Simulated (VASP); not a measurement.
# MgZn3 (Pm-3m) in VASP: a series of runs

The runs below take MgZn3 through single point, relaxation of cell and atoms, with PBEsol.

Program: VASP 6.6.1. These are calculated values, not measurements. Logs are shortened: lines on timing, memory, paths and dates and some standing lists are left out, and cuts for length are marked.

**1. The cell of the first run**

The structure is cubic, space group Pm-3m (No. 221). Conventional cell: a = 3.968 Å, b = 3.968 Å, c = 3.968 Å, α = 90.00°, β = 90.00°, γ = 90.00°. Mg (site symmetry m-3m) has 12 Zn at 2.81 Å within 3.7 Å. Zn (site symmetry 4/mmm) has 4 Mg at 2.81 Å and 8 Zn at 2.81 Å within 3.7 Å.

**2. Single point, PBEsol**

Input file INCAR:

```
SYSTEM = MgZn3
PREC     = Accurate       ! precision mode
ENCUT    = 520            ! plane-wave cutoff, eV
EDIFF    = 1E-7           ! SCF threshold, eV
ISMEAR   = -1             ! smearing method
SIGMA    = 0.05           ! smearing width, eV
LREAL    = .False.        ! projectors in reciprocal space
LASPH    = .True.         ! aspherical terms in the spheres
NELM     = 100            ! most SCF steps
ALGO     = Normal         ! electronic algorithm
ISIF     = 2              ! what is computed and relaxed
LWAVE    = .False.        ! write WAVECAR
LCHARG   = .False.        ! write CHGCAR
GGA      = PS             ! functional
NBANDS   = 27             ! bands
```

Input file KPOINTS:

```
regular mesh
0
Gamma
  6 6 6
  0 0 0
```

Input file POSCAR:

```
MgZn3
1.0
    3.9676393232      0.0000000000      0.0000000000
    0.0000000000      3.9676393232      0.0000000000
    0.0000000000      0.0000000000      3.9676393232
Mg Zn
1 3
Direct
    0.0000000000      0.0000000000      0.0000000000
    0.5000000000      0.5000000000      0.0000000000
    0.5000000000      0.0000000000      0.5000000000
    0.0000000000      0.5000000000      0.5000000000
```

Potentials or basis: VASP PAW PBE potentials, release 64 (Mg, Zn).

Run with:

```sh
cat potpaw_PBE.64/Mg/POTCAR potpaw_PBE.64/Zn/POTCAR > POTCAR
mpirun -np 1 vasp_std > vasp.out
```

OUTCAR:

```text
SYSTEM = MgZn3
   PREC = Accurate
   ENCUT = 520
   EDIFF = 1E-7
   ISMEAR = -1
   LREAL = .False.
   LASPH = .True.
   NELM = 100
   ISIF = 2
   GGA = PS

 ion  position               nearest neighbor table
   1  0.000  0.000  0.000-   2 2.81   3 2.81   4 2.81   3 2.81   4 2.81   2 2.81   4 2.81   4 2.81
                             2 2.81   3 2.81   3 2.81   2 2.81
   2  0.500  0.500  0.000-   1 2.81   3 2.81   4 2.81   3 2.81   4 2.81   1 2.81   3 2.81   3 2.81
                             1 2.81   4 2.81   4 2.81   1 2.81
   3  0.500  0.000  0.500-   1 2.81   2 2.81   4 2.81   1 2.81   2 2.81   2 2.81   4 2.81   2 2.81
                             1 2.81   4 2.81   1 2.81   4 2.81
   4  0.000  0.500  0.500-   1 2.81   2 2.81   3 2.81   1 2.81   2 2.81   1 2.81   3 2.81   1 2.81
                             2 2.81   3 2.81   2 2.81   3 2.81

  LATTYP: Found a simple cubic cell.
 ALAT       =     3.9676393232

  Lattice vectors:

 A1 = (   3.9676393232,   0.0000000000,   0.0000000000)
 A2 = (   0.0000000000,   3.9676393232,   0.0000000000)
 A3 = (   0.0000000000,   0.0000000000,   3.9676393232)

Analysis of symmetry for initial positions (statically):
=====================================================================
 Subroutine PRICEL returns:
 Original cell was already a primitive cell.

 Routine SETGRP: Setting up the symmetry group for a
 simple cubic supercell.

 Subroutine GETGRP returns: Found 48 space group operations
 (whereof 48 operations were pure point group operations)
 out of a pool of 48 trial point group operations.

The static configuration has the point symmetry O_h .

Analysis of symmetry for dynamics (positions and initial velocities):
=====================================================================
 Subroutine PRICEL returns:
 Original cell was already a primitive cell.

 Routine SETGRP: Setting up the symmetry group for a
 simple cubic supercell.

 Subroutine GETGRP returns: Found 48 space group operations
 (whereof 48 operations were pure point group operations)
 out of a pool of 48 trial point group operations.

The dynamic configuration has the point symmetry O_h .

 Subroutine INISYM returns: Found 48 space group operations
 (whereof 48 operations are pure point group operations),
 and found     1 'primitive' translations

----------------------------------------------------------------------------------------
[... 90 lines left out ...]
   ENCUT  =  520.0 eV  38.22 Ry    6.18 a.u.   7.38  7.38  7.38*2*pi/ulx,y,z
   NELM   =    100;   NELMIN=  2; NELMDL= -5     # of ELM steps
   EDIFF  = 0.1E-06   stopping-criterion for ELM
   LREAL  =      F    real-space projection
   EDIFFG = 0.1E-05   stopping-criterion for IOM
   NSW    =      0    number of steps for IOM
   IBRION =     -1    ionic relax: 0-MD 1-quasi-New 2-CG
   NFREE  =      0    steps in history (QN), initial steepest desc. (CG)
   ISIF   =      2    stress and relaxation
   ISYM   =      2    0-nonsym 1-usesym 2-fastsym
   POTIM  = 0.5000    time-step for ionic-motion
   TEBEG  =    0.0;   TEEND  =   0.0 temperature during run
   PSTRESS=    0.0 pullay stress
   NELECT =      38.0000    total number of electrons
   NUPDOWN=      -1.0000    fix difference up-down
   EMIN   =  10.00;   EMAX   =-10.00  energy-range for DOS
   EFERMI =   0.00;   METHOD = LEGACY
   ISMEAR =    -1;   SIGMA  =   0.05  broadening in eV -4-tet -1-fermi 0-gaus
   EFERMI_NEDOS =   21; number of points for ismear=-14 and -15
   IALGO  =     38    algorithm
   IMIX   =      4    mixing-type and parameters
     AMIX     =   0.40;   BMIX     =  1.00
     AMIX_MAG =   1.60;   BMIX_MAG =  1.00
  volume/ion in A,a.u.               =      15.61       105.37
  Fermi-wavevector in a.u.,A,eV,Ry     =   1.387194  2.621416 26.181786  1.924307
  Thomas-Fermi vector in A             =   2.511438
   LORBIT       =      0    0 simple, 1 ext, 2 COOP (PROOUT), +10 PAW based schemes
   GGA     = PS    functional components
   LHFCALC =     F    Hartree Fock is set to
   AEXX    =    0.0000 exact exchange contribution
   IVDW    =     0    specifies the selected vdW correction
   LEPSILON=     F    determine dielectric tensor
   LRPA    =     F    only Hartree local field effects (RPA)
 non-spin polarized calculation
  energy-cutoff  :      520.00
  volume of cell :       62.46
 maximum number of plane-waves:      1743
 NGX is ok and might be reduce to    30
   NGX = 15   NGY = 15   NGZ = 15

 number of electron      38.0000085 magnetization

 Free energy of the ion-electron system (eV)
  ---------------------------------------------------
  ext. energy  EPLUGINS =         0.00000000
  ---------------------------------------------------
  free energy    TOTEN  =        -6.59286987 eV

  energy without entropy =       -6.57409239  energy(sigma->0) =       -6.58348113

 E-fermi :   3.1243     XC(G=0): -11.1247

 val. band max:        3.0853365321   @ k =   0.5000   0.1667   0.1667
 cond. band min:       3.1632870927   @ k =   0.1667   0.1667   0.0000
 fundamental gap:      0.0779505606
 Fermi energy:         3.1243080702

 k-point     1 :       0.0000    0.0000    0.0000
  band No.  band energies     occupation
      1      -6.5837      2.00000
      2      -4.8727      2.00000
      3      -4.6808      2.00000
      4      -4.6808      2.00000
      5      -4.6808      2.00000
      6      -4.6201      2.00000
[... 589 lines left out ...]
     26      17.9507      0.00000
     27      18.1209      0.00000

------------------------ aborting loop because EDIFF is reached ----------------------------------------

  FORCE on cell =-STRESS in cart. coord.  units (eV):
  Direction    XX          YY          ZZ          XY          YZ          ZX
  --------------------------------------------------------------------------------------
  -------------------------------------------------------------------------------------
  Total        0.0787075      0.0787075      0.0787075      0.0000000      0.0000000     -0.0000000
  in kB        2.0189716      2.0189716      2.0189716      0.0000000      0.0000000     -0.0000000
  external PRESSURE =       2.0189716 kB  Pullay stress =       0.0000000 kB

 VOLUME and BASIS-vectors are now :
 -----------------------------------------------------------------------------
  energy-cutoff  :      520.00
  volume of cell :       62.46
      direct lattice vectors                 reciprocal lattice vectors
     3.967639323  0.000000000  0.000000000     0.252039038  0.000000000  0.000000000
     0.000000000  3.967639323  0.000000000     0.000000000  0.252039038  0.000000000
     0.000000000  0.000000000  3.967639323     0.000000000  0.000000000  0.252039038

 POSITION                                       TOTAL-FORCE (eV/Angst)
 -----------------------------------------------------------------------------------
      0.00000      0.00000      0.00000         0.000000      0.000000      0.000000
      1.98382      1.98382      0.00000         0.000000      0.000000      0.000000
      1.98382      0.00000      1.98382         0.000000      0.000000      0.000000
      0.00000      1.98382      1.98382         0.000000      0.000000      0.000000
 -----------------------------------------------------------------------------------
    total drift:                                0.000000      0.000000     -0.000000

  FREE ENERGIE OF THE ION-ELECTRON SYSTEM (eV)
  ---------------------------------------------------
  free  energy   TOTEN  =        -6.5928698717 eV

  energy  without entropy=       -6.5740923946  energy(sigma->0) =       -6.58348113
```

Run time: 36 s. Hardware: 1 thread of Intel Xeon Platinum 8175M at 2.50GHz (Skylake/Cascade Lake), shared host; peak memory 0.18 GiB.

Results:

| Property | Result |
| --- | --- |
| Free energy | -6.5929 eV |
| Pressure | 0.2 GPa |
| Band gap on the k mesh | zero (band 19 reaches 4.87 eV, above the bottom of band 20 at 1.24 eV) |

Levels at points of the mesh, in eV from the Fermi level:
| k point | band 17 | band 18 | band 19 | band 20 | band 21 | band 22 |
| --- | --- | --- | --- | --- | --- | --- |
| (0.00, 0.00, 0.00) | -0.64 | -0.64 | -0.64 | 1.00 | 1.00 | 3.60 |
| (0.50, 0.00, 0.00) | -6.63 | 1.75 | 1.75 | 2.75 | 2.75 | 2.92 |
| (0.50, 0.50, 0.00) | -4.34 | -4.34 | -3.65 | 4.15 | 4.15 | 5.09 |
| (0.50, 0.50, 0.50) | -2.52 | -2.52 | -2.52 | -1.88 | -1.88 | -1.88 |

Caveat: the PAW data sets were made with another functional, which shifts forces and pressure a little.

**3. Relaxation of cell and atoms, PBEsol**

Input file INCAR:

```
SYSTEM = MgZn3
PREC     = Accurate       ! precision mode
ENCUT    = 600            ! plane-wave cutoff, eV
EDIFF    = 1E-6           ! SCF threshold, eV
ISMEAR   = -1             ! smearing method
SIGMA    = 0.05           ! smearing width, eV
LREAL    = .False.        ! projectors in reciprocal space
LASPH    = .True.         ! aspherical terms in the spheres
NELM     = 100            ! most SCF steps
ALGO     = Normal         ! electronic algorithm
ISIF     = 3              ! what is computed and relaxed
LWAVE    = .False.        ! write WAVECAR
LCHARG   = .False.        ! write CHGCAR
GGA      = PS             ! functional
IBRION   = 2              ! ionic algorithm
NSW      = 80             ! ionic steps
EDIFFG   = -0.02          ! ionic threshold
```

KPOINTS is that of step 2.

Input file POSCAR:

```
MgZn3
1.0
    3.9662863200      0.0000000000      0.0000000000
    0.0000000000      3.9662863200      0.0000000000
    0.0000000000      0.0000000000      3.9662863200
Mg Zn
1 3
Direct
    0.0000000000      0.0000000000      0.0000000000
    0.5000000000      0.5000000000      0.0000000000
    0.5000000000      0.0000000000      0.5000000000
    0.0000000000      0.5000000000      0.5000000000
```

Potentials or basis: VASP PAW PBE potentials, release 64 (Mg, Zn).

Run with:

```sh
cat potpaw_PBE.64/Mg/POTCAR potpaw_PBE.64/Zn/POTCAR > POTCAR
mpirun -np 1 vasp_std > vasp.out
```

It took 38 s on 1 thread of Intel Xeon Platinum 8175M at 2.50GHz (Skylake/Cascade Lake), shared host; peak memory 0.2 GiB.

It converged, with:

* Free energy: -6.5924 eV
* Relaxed volume: 15.66 Å³/atom
* Relaxed cell: a = 3.972 Å, b = 3.972 Å, c = 3.972 Å, α = 90.00°, β = 90.00°, γ = 90.00°
* Space group after relaxing (to 0.05 Å): Pm-3m (No. 221)
* Energy gained by relaxing: 0.0 meV/atom
* Ionic steps: 2
* Pressure after relaxing: 0.0 GPa
* Band gap on the k mesh: zero (band 19 reaches 4.85 eV, above the bottom of band 20 at 1.22 eV)

The path:
```tsv
step	energy change (eV)	largest force (eV/Å)	pressure (GPa)	volume (Å³)
1	0.0000	0.0000	0.29	62.40
2	-0.0001	0.0000	-0.02	62.65
```

Final structure:
```
Mg Zn
1.0
     3.97163    0.00000    0.00000
     0.00000    3.97163    0.00000
     0.00000    0.00000    3.97163
Mg Zn
1 3
Direct
  0.00000 0.00000 0.00000
  0.50000 0.50000 0.00000
  0.50000 0.00000 0.50000
  0.00000 0.50000 0.50000
```

Levels at points of the mesh, in eV from the Fermi level:
```
           k point  band 17  band 18  band 19  band 20  band 21  band 22
(0.00, 0.00, 0.00)    -0.64    -0.64    -0.64     0.99     0.99     3.59
(0.50, 0.00, 0.00)    -6.62     1.75     1.75     2.74     2.74     2.91
(0.50, 0.50, 0.00)    -4.34    -4.34    -3.64     4.14     4.14     5.09
(0.50, 0.50, 0.50)    -2.51    -2.51    -2.51    -1.88    -1.88    -1.88
```

Caveat: the PAW data sets were made with another functional, which shifts forces and pressure a little.
